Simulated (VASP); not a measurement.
# How U changes MnAs, part 2 of 3

What does DFT+U do to MnAs? The start is a cell from a database of measured crystal structures.

VASP 6.6.1, plane waves and PAW; the level of theory is named at each step.

Still holding for the runs below: The magnetic state follows from one typed start and may not be the lowest. The k-mesh is coarse for a metal.

So far, largest spin moment in the PAW sphere (μB): step 2 (series over U, start order fm, U 0) 3.21; step 3 (series over U, start order AFM, U 0) 3.00.

The database entry behind the starting cell differs from later determinations by our own check (0.1 to 0.3 % short, probably kX units), so it need not match the best structure at ambient conditions.

**4. Series over U, start order fm, U 3**

This step: PBEsol, DFT+U (Mn d 3 eV), spin-polarised from a ferromagnetic start; plane waves and PAW (As, Mn_pv) (VASP 6.6.1).

The input, INCAR:

```
SYSTEM = MnAs
PREC = Accurate
ENCUT = 350
EDIFF = 1E-06
NELM = 150
ISMEAR = 0
SIGMA = 0.05
LREAL = .FALSE.
ALGO = Normal
GGA = PS
NBANDS = 27
ISPIN = 2
MAGMOM = 0 0 4 4
LDAU = .TRUE.
LDAUTYPE = 2
LDAUL = -1 2
LDAUU = 0 3
LDAUJ = 0 0
LDAUPRINT = 1
LASPH = .TRUE.
LMAXMIX = 4
LORBIT = 11
LWAVE = .FALSE.
LCHARG = .FALSE.
AMIX = 0.2
BMIX = 1E-04
AMIX_MAG = 0.8
BMIX_MAG = 1E-04
NEDOS = 1200
```

The input, POSCAR:

```
MnAs
1.0
    3.7100000000      0.0000000000      0.0000000000
   -1.8550000000      3.2129542480      0.0000000000
    0.0000000000      0.0000000000      5.6910000000
As Mn
2 2
Direct
    0.6666666667      0.3333333333      0.7500000000
    0.3333333333      0.6666666667      0.2500000000
    0.0000000000      0.0000000000      0.5000000000
    0.0000000000      0.0000000000      0.0000000000
```

The input, KPOINTS:

```
Automatic mesh
0
Gamma
5 5 3
0 0 0
```

PAW data sets: As and Mn_pv (PBE family, release 64).

Command:

```console
> mpirun -np 1 vasp_std
```

The program printed:

```text
[... set-up lines as in an earlier step ...]
 entering main loop
       N       E                     dE             d eps       ncg     rms          rms(c)
DAV:   1     0.278196449636E+03    0.27820E+03   -0.16407E+04  1216   0.110E+03
DAV:   2    -0.116724752612E+02   -0.28987E+03   -0.27790E+03  1095   0.340E+02
DAV:   3    -0.276636501476E+02   -0.15991E+02   -0.15677E+02  1224   0.878E+01
DAV:   4    -0.279538833392E+02   -0.29023E+00   -0.28866E+00  1245   0.114E+01
[...]
DAV:  12    -0.266851402337E+02   -0.33674E-04   -0.34034E-04  1177   0.122E-01    0.657E-02
DAV:  13    -0.266851375672E+02    0.26665E-05   -0.81635E-05  1184   0.509E-02    0.284E-02
DAV:  14    -0.266851382297E+02   -0.66248E-06   -0.64240E-06  1174   0.193E-02
   1 F= -.26685138E+02 E0= -.26684062E+02  d E =-.215334E-02  mag=     7.4203
```

The job ended after 12 s (1 MPI rank of Intel Xeon 6975P-C (Granite Rapids), shared host; peak memory 0.17 GiB).

From OUTCAR (step 4):

```text
  Total        1.0368308      1.0368308      1.4196866      0.0000000      0.0000000      0.0000000
  in kB       24.4878931     24.4878931     33.5301903      0.0000000      0.0000000      0.0000000
  external PRESSURE =      27.5019922 kB  Pullay stress =       0.0000000 kB

 POSITION                                       TOTAL-FORCE (eV/Angst)
 -----------------------------------------------------------------------------------
      1.85500      1.07098      4.26825         0.000000     -0.000000      0.000000
     -0.00000      2.14197      1.42275        -0.000000      0.000000      0.000000
      0.00000      0.00000      2.84550         0.000000      0.000000      0.000000
      0.00000      0.00000      0.00000        -0.000000      0.000000      0.000000
 -----------------------------------------------------------------------------------
    total drift:                               -0.000000      0.000000     -0.000000

  FREE ENERGIE OF THE ION-ELECTRON SYSTEM (eV)
  ---------------------------------------------------
  free  energy   TOTEN  =       -26.6851382297 eV

  energy  without entropy=      -26.6829848903  energy(sigma->0) =      -26.68406156

 magnetization (x)
# of ion       s       p       d       tot
------------------------------------------
    1        0.014  -0.221   0.008  -0.199
    2        0.014  -0.221   0.008  -0.199
    3        0.039   0.029   3.823   3.891
    4        0.039   0.029   3.823   3.891
--------------------------------------------------
tot          0.106  -0.384   7.662   7.384

[... 2 parts as in an earlier step ...]

[... 1 further part left out ...]
[key lines of the parts left out:]
E-fermi :   7.0064
```

A U on the itinerant d states of such a compound is hard to justify; it moves the bands at the Fermi level and favours large moments.

Spin moment in the PAW sphere by atom:

```
atom  spin moment in the PAW sphere (μB)
 As1                               -0.20
 As2                               -0.20
 Mn3                                3.89
 Mn4                                3.89
```

The density of states is cut at 5.3 eV, since the bands computed begin to run out above.

Energy at zero smearing: -26.68406 eV.

**5. Series over U, start order AFM, U 3**

This step: PBEsol, DFT+U (Mn d 3 eV), spin-polarised from an antiferromagnetic start; plane waves and PAW (As, Mn_pv) (VASP 6.6.1).

INCAR, as its differences from that of step 4:

```diff
@@ -12,3 +12,3 @@
 ISPIN = 2
-MAGMOM = 0 0 4 4
+MAGMOM = 0 0 4 -4
 LDAU = .TRUE.
```

POSCAR is that of step 4.

KPOINTS is that of step 4.

Command:

```console
> mpirun -np 1 vasp_std
```

The program printed:

```text
[... set-up lines as in an earlier step ...]
 entering main loop
       N       E                     dE             d eps       ncg     rms          rms(c)
DAV:   1     0.278471950029E+03    0.27847E+03   -0.16297E+04  1216   0.108E+03
DAV:   2    -0.113979277035E+02   -0.28987E+03   -0.27898E+03  1095   0.340E+02
DAV:   3    -0.275708435622E+02   -0.16173E+02   -0.15855E+02  1231   0.890E+01
DAV:   4    -0.278694753794E+02   -0.29863E+00   -0.29767E+00  1236   0.118E+01
[...]
DAV:  14    -0.263821054296E+02   -0.18982E-04   -0.58172E-05  1234   0.528E-02    0.206E-02
DAV:  15    -0.263821031958E+02    0.22338E-05   -0.15265E-05  1285   0.301E-02    0.894E-03
DAV:  16    -0.263821037736E+02   -0.57787E-06   -0.37614E-06   894   0.179E-02
   1 F= -.26382104E+02 E0= -.26380722E+02  d E =-.276371E-02  mag=    -0.0000
```

Elapsed: 13 s, on 1 MPI rank; peak memory 0.17 GiB.

From OUTCAR (step 5):

```text
  Total        0.9916043      0.9916043      1.3478079      0.0000000      0.0000000      0.0000000
  in kB       23.4197344     23.4197344     31.8325591      0.0000000      0.0000000      0.0000000
  external PRESSURE =      26.2240093 kB  Pullay stress =       0.0000000 kB

 POSITION                                       TOTAL-FORCE (eV/Angst)
 -----------------------------------------------------------------------------------
      1.85500      1.07098      4.26825         0.000000     -0.000000      0.000000
     -0.00000      2.14197      1.42275        -0.000000     -0.000000      0.000000
      0.00000      0.00000      2.84550         0.000000      0.000000      0.000000
      0.00000      0.00000      0.00000        -0.000000      0.000000      0.000000
 -----------------------------------------------------------------------------------
    total drift:                               -0.000000      0.000000     -0.000000

  FREE ENERGIE OF THE ION-ELECTRON SYSTEM (eV)
  ---------------------------------------------------
  free  energy   TOTEN  =       -26.3821037736 eV

  energy  without entropy=      -26.3793400617  energy(sigma->0) =      -26.38072192

 magnetization (x)
# of ion       s       p       d       tot
------------------------------------------
    1        0.000   0.000   0.000   0.000
    2        0.000   0.000  -0.000  -0.000
    3        0.038   0.046   3.814   3.898
    4       -0.038  -0.046  -3.814  -3.898
--------------------------------------------------
tot         -0.000   0.000  -0.000  -0.000

[... 2 parts as in an earlier step ...]

[... 1 further part left out ...]
[key lines of the parts left out:]
E-fermi :   6.6682
```

Energy at zero smearing: -26.38072 eV.

The run ends at a pressure of 2.62 GPa.

**6. Series over U, start order fm, U 4**

This step: PBEsol, DFT+U (Mn d 4 eV), spin-polarised from a ferromagnetic start; plane waves and PAW (As, Mn_pv) (VASP 6.6.1).

INCAR, as its differences from that of step 5:

```diff
@@ -12,3 +12,3 @@
 ISPIN = 2
-MAGMOM = 0 0 4 -4
+MAGMOM = 0 0 4 4
 LDAU = .TRUE.
@@ -16,3 +16,3 @@
 LDAUL = -1 2
-LDAUU = 0 3
+LDAUU = 0 4
 LDAUJ = 0 0
```

POSCAR is that of step 5.

KPOINTS is that of step 5.

Command:

```console
> mpirun -np 1 vasp_std
```

The program printed:

```text
[... set-up lines as in an earlier step ...]
 entering main loop
       N       E                     dE             d eps       ncg     rms          rms(c)
DAV:   1     0.280052209940E+03    0.28005E+03   -0.16416E+04  1216   0.110E+03
DAV:   2    -0.100191682192E+02   -0.29007E+03   -0.27803E+03  1095   0.340E+02
DAV:   3    -0.259884075112E+02   -0.15969E+02   -0.15648E+02  1229   0.879E+01
DAV:   4    -0.262734819936E+02   -0.28507E+00   -0.28317E+00  1237   0.114E+01
[...]
DAV:  14    -0.257618406280E+02   -0.28157E-04   -0.45814E-05  1167   0.571E-02    0.314E-02
DAV:  15    -0.257618534527E+02   -0.12825E-04   -0.15908E-05  1233   0.274E-02    0.192E-02
DAV:  16    -0.257618540411E+02   -0.58842E-06   -0.47383E-06  1043   0.175E-02
   1 F= -.25761854E+02 E0= -.25759578E+02  d E =-.455188E-02  mag=     7.9064
```

The job ended after 13 s (1 MPI rank; peak memory 0.17 GiB).

OUTCAR, selected parts (step 6):

```text
  Total        3.0395192      3.0395192      3.7646600      0.0000000     -0.0000000      0.0000000
  in kB       71.7874343     71.7874343     88.9138271      0.0000000     -0.0000000      0.0000000
  external PRESSURE =      77.4962319 kB  Pullay stress =       0.0000000 kB

 POSITION                                       TOTAL-FORCE (eV/Angst)
 -----------------------------------------------------------------------------------
      1.85500      1.07098      4.26825        -0.000000      0.000000      0.000000
     -0.00000      2.14197      1.42275         0.000000     -0.000000      0.000000
      0.00000      0.00000      2.84550        -0.000000      0.000000      0.000000
      0.00000      0.00000      0.00000        -0.000000      0.000000      0.000000
 -----------------------------------------------------------------------------------
    total drift:                               -0.000000      0.000000     -0.000000

  FREE ENERGIE OF THE ION-ELECTRON SYSTEM (eV)
  ---------------------------------------------------
  free  energy   TOTEN  =       -25.7618540411 eV

  energy  without entropy=      -25.7573021623  energy(sigma->0) =      -25.75957810

 magnetization (x)
# of ion       s       p       d       tot
------------------------------------------
    1        0.017  -0.229   0.010  -0.202
    2        0.017  -0.229   0.010  -0.202
    3        0.045   0.034   4.028   4.107
    4        0.045   0.034   4.028   4.107
--------------------------------------------------
tot          0.124  -0.392   8.076   7.809

[... 2 parts as in an earlier step ...]

[... 1 further part left out ...]
[key lines of the parts left out:]
E-fermi :   7.0462
```

Spin moment in the PAW sphere by atom:

```
atom  spin moment in the PAW sphere (μB)
 As1                               -0.20
 As2                               -0.20
 Mn3                                4.11
 Mn4                                4.11
```

Energy at zero smearing: -25.75958 eV.

The run ends at a pressure of 7.75 GPa.

**7. Series over U, start order AFM, U 4**

This step: PBEsol, DFT+U (Mn d 4 eV), spin-polarised from an antiferromagnetic start; plane waves and PAW (As, Mn_pv) (VASP 6.6.1).

INCAR, as its differences from that of step 6:

```diff
@@ -12,3 +12,3 @@
 ISPIN = 2
-MAGMOM = 0 0 4 4
+MAGMOM = 0 0 4 -4
 LDAU = .TRUE.
```

POSCAR is that of step 6.

KPOINTS is that of step 6.

Command:

```console
> mpirun -np 1 vasp_std
```

The program printed:

```text
[... set-up lines as in an earlier step ...]
 entering main loop
       N       E                     dE             d eps       ncg     rms          rms(c)
DAV:   1     0.280360432384E+03    0.28036E+03   -0.16305E+04  1216   0.108E+03
DAV:   2    -0.970147399750E+01   -0.29006E+03   -0.27934E+03  1095   0.341E+02
DAV:   3    -0.258568705180E+02   -0.16155E+02   -0.15846E+02  1231   0.890E+01
DAV:   4    -0.261543168532E+02   -0.29745E+00   -0.29642E+00  1247   0.118E+01
[...]
DAV:  14    -0.254314513602E+02   -0.46501E-05   -0.42786E-05  1186   0.594E-02    0.272E-02
DAV:  15    -0.254314620747E+02   -0.10714E-04   -0.14760E-05  1205   0.306E-02    0.934E-03
DAV:  16    -0.254314626942E+02   -0.61947E-06   -0.50787E-06   956   0.272E-02
   1 F= -.25431463E+02 E0= -.25430396E+02  d E =-.213260E-02  mag=     0.0000
```

The job ended after 13 s (1 MPI rank; peak memory 0.17 GiB).

Parts of OUTCAR (step 7):

```text
  Total        2.4482992      2.4482992      2.5929951      0.0000000      0.0000000     -0.0000000
  in kB       57.8239884     57.8239884     61.2414193      0.0000000      0.0000000     -0.0000000
  external PRESSURE =      58.9631321 kB  Pullay stress =       0.0000000 kB

  FREE ENERGIE OF THE ION-ELECTRON SYSTEM (eV)
  ---------------------------------------------------
  free  energy   TOTEN  =       -25.4314626942 eV

  energy  without entropy=      -25.4293300989  energy(sigma->0) =      -25.43039640

 magnetization (x)
# of ion       s       p       d       tot
------------------------------------------
    1        0.000   0.000   0.000   0.000
    2        0.000   0.000   0.000   0.000
    3        0.039   0.050   3.969   4.058
    4       -0.039  -0.050  -3.969  -4.058
--------------------------------------------------
tot         -0.000   0.000  -0.000  -0.000

[... 3 parts as in an earlier step ...]

[... 1 further part left out ...]
[key lines of the parts left out:]
E-fermi :   6.6841
```

Spin moment in the PAW sphere by atom:

```
atom  spin moment in the PAW sphere (μB)
 As1                                0.00
 As2                                0.00
 Mn3                                4.06
 Mn4                               -4.06
```

The density of states holds every band computed, so its fall toward the upper end of the range is no gap.

Energy at zero smearing: -25.43040 eV.

**8. Series over U, start order fm, U 4 (run 2)**

This step: PBEsol, DFT+U (Mn d 4 eV), spin-polarised from a ferromagnetic start; plane waves and PAW (As, Mn_pv) (VASP 6.6.1).

INCAR, as its differences from that of step 7:

```diff
@@ -12,8 +12,8 @@
 ISPIN = 2
-MAGMOM = 0 0 4 -4
+MAGMOM = 0 0 4 4
 LDAU = .TRUE.
-LDAUTYPE = 2
+LDAUTYPE = 4
 LDAUL = -1 2
 LDAUU = 0 4
-LDAUJ = 0 0
+LDAUJ = 0 0.9
 LDAUPRINT = 1
```

POSCAR is that of step 7.

KPOINTS is that of step 7.

Command:

```console
> mpirun -np 1 vasp_std
```

The program printed:

```text
[... set-up lines as in an earlier step ...]
 entering main loop
       N       E                     dE             d eps       ncg     rms          rms(c)
DAV:   1     0.277944730660E+03    0.27794E+03   -0.16396E+04  1216   0.109E+03
DAV:   2    -0.102855632681E+02   -0.28823E+03   -0.27578E+03  1095   0.339E+02
DAV:   3    -0.264094597905E+02   -0.16124E+02   -0.15732E+02  1219   0.881E+01
DAV:   4    -0.267170451810E+02   -0.30759E+00   -0.30597E+00  1207   0.117E+01
[...]
DAV:  15    -0.256697590909E+02   -0.13098E-04   -0.18139E-05  1134   0.322E-02    0.283E-02
DAV:  16    -0.256697658630E+02   -0.67721E-05   -0.94481E-06  1276   0.231E-02    0.803E-03
DAV:  17    -0.256697659859E+02   -0.12290E-06   -0.24882E-06   813   0.109E-02
   1 F= -.25669766E+02 E0= -.25669200E+02  d E =-.113117E-02  mag=     7.3338
```

Elapsed: 14 s, on 1 MPI rank; peak memory 0.16 GiB.

Parts of OUTCAR (step 8):

```text
  Total        0.1319715      0.1319715     -0.0173871     -0.0000000      0.0000000      0.0000000
  in kB        3.1169055      3.1169055     -0.4106500     -0.0000000      0.0000000      0.0000000
  external PRESSURE =       1.9410536 kB  Pullay stress =       0.0000000 kB

  FREE ENERGIE OF THE ION-ELECTRON SYSTEM (eV)
  ---------------------------------------------------
  free  energy   TOTEN  =       -25.6697659859 eV

  energy  without entropy=      -25.6686348208  energy(sigma->0) =      -25.66920040

 magnetization (x)
# of ion       s       p       d       tot
------------------------------------------
    1        0.023  -0.151   0.008  -0.120
    2        0.023  -0.151   0.008  -0.120
    3        0.010  -0.001   3.748   3.758
    4        0.010  -0.001   3.748   3.758
--------------------------------------------------
tot          0.067  -0.302   7.512   7.276

[... 3 parts as in an earlier step ...]

[... 1 further part left out ...]
[key lines of the parts left out:]
E-fermi :   6.9512
```

Spin moment in the PAW sphere by atom:

```
atom  spin moment in the PAW sphere (μB)
 As1                               -0.12
 As2                               -0.12
 Mn3                                3.76
 Mn4                                3.76
```

Energy at zero smearing: -25.66920 eV.

The run ends at a pressure of 0.19 GPa.

**9. Series over U, start order AFM, U 4 (run 2)**

This step: PBEsol, DFT+U (Mn d 4 eV), spin-polarised from an antiferromagnetic start; plane waves and PAW (As, Mn_pv) (VASP 6.6.1).

INCAR, as its differences from that of step 8:

```diff
@@ -12,3 +12,3 @@
 ISPIN = 2
-MAGMOM = 0 0 4 4
+MAGMOM = 0 0 4 -4
 LDAU = .TRUE.
```

POSCAR is that of step 8.

KPOINTS is that of step 8.

Command:

```console
> mpirun -np 1 vasp_std
```

The program printed:

```text
[... set-up lines as in an earlier step ...]
 entering main loop
       N       E                     dE             d eps       ncg     rms          rms(c)
DAV:   1     0.278197411011E+03    0.27820E+03   -0.16281E+04  1216   0.108E+03
DAV:   2    -0.102436109612E+02   -0.28844E+03   -0.27655E+03  1095   0.338E+02
DAV:   3    -0.264177592923E+02   -0.16174E+02   -0.15772E+02  1206   0.881E+01
DAV:   4    -0.267228059583E+02   -0.30505E+00   -0.30287E+00  1220   0.118E+01
[...]
DAV:  15    -0.253894710317E+02   -0.47635E-04   -0.12672E-04  1276   0.745E-02    0.182E-02
DAV:  16    -0.253894727085E+02   -0.16768E-05   -0.72660E-06  1102   0.198E-02    0.970E-03
DAV:  17    -0.253894725599E+02    0.14862E-06   -0.27046E-06   674   0.830E-03
   1 F= -.25389473E+02 E0= -.25387316E+02  d E =-.431378E-02  mag=     0.0000
```

Wall time 14 s (1 MPI rank); peak memory 0.17 GiB.

OUTCAR, selected parts (step 9):

```text
  Total       -0.2124579     -0.2124579      0.3211554      0.0000000     -0.0000000      0.0000000
  in kB       -5.0178359     -5.0178359      7.5850547      0.0000000     -0.0000000      0.0000000
  external PRESSURE =      -0.8168723 kB  Pullay stress =       0.0000000 kB

 POSITION                                       TOTAL-FORCE (eV/Angst)
 -----------------------------------------------------------------------------------
      1.85500      1.07098      4.26825        -0.000000      0.000000      0.000000
     -0.00000      2.14197      1.42275         0.000000      0.000000      0.000000
      0.00000      0.00000      2.84550        -0.000000      0.000000      0.000000
      0.00000      0.00000      0.00000        -0.000000      0.000000      0.000000
 -----------------------------------------------------------------------------------
    total drift:                               -0.000000      0.000000     -0.000000

  FREE ENERGIE OF THE ION-ELECTRON SYSTEM (eV)
  ---------------------------------------------------
  free  energy   TOTEN  =       -25.3894725599 eV

  energy  without entropy=      -25.3851587776  energy(sigma->0) =      -25.38731567

 magnetization (x)
# of ion       s       p       d       tot
------------------------------------------
    1        0.000   0.000  -0.000  -0.000
    2        0.000   0.000   0.000   0.000
    3        0.006   0.009   3.713   3.729
    4       -0.006  -0.009  -3.713  -3.729
--------------------------------------------------
tot          0.000   0.000   0.000   0.000

[... 2 parts as in an earlier step ...]

[... 1 further part left out ...]
[key lines of the parts left out:]
E-fermi :   6.5838
```

Energy at zero smearing: -25.38732 eV.

The run ends at a pressure of -0.08 GPa.

(Part 2 of 3 ends here.)

[Lines on the potential files, build, host, timing and source positions are cut from VASP's logs without a mark.]

[Logs are printed without paths, hosts, clocks, repeated set-up lines and the standing remarks that a program may print on its own settings, such as how far it seeks lower states.]

[Hosts, paths, dates, database ids (printed as entryN), source tags and the programs' standing remarks are cut or masked in the printed files.]

[In band tables of VASP the shares of atoms and orbitals are scaled to a sum of 1 inside the atoms' spheres.]

[Runs that stopped without an error message from VASP are left out.]
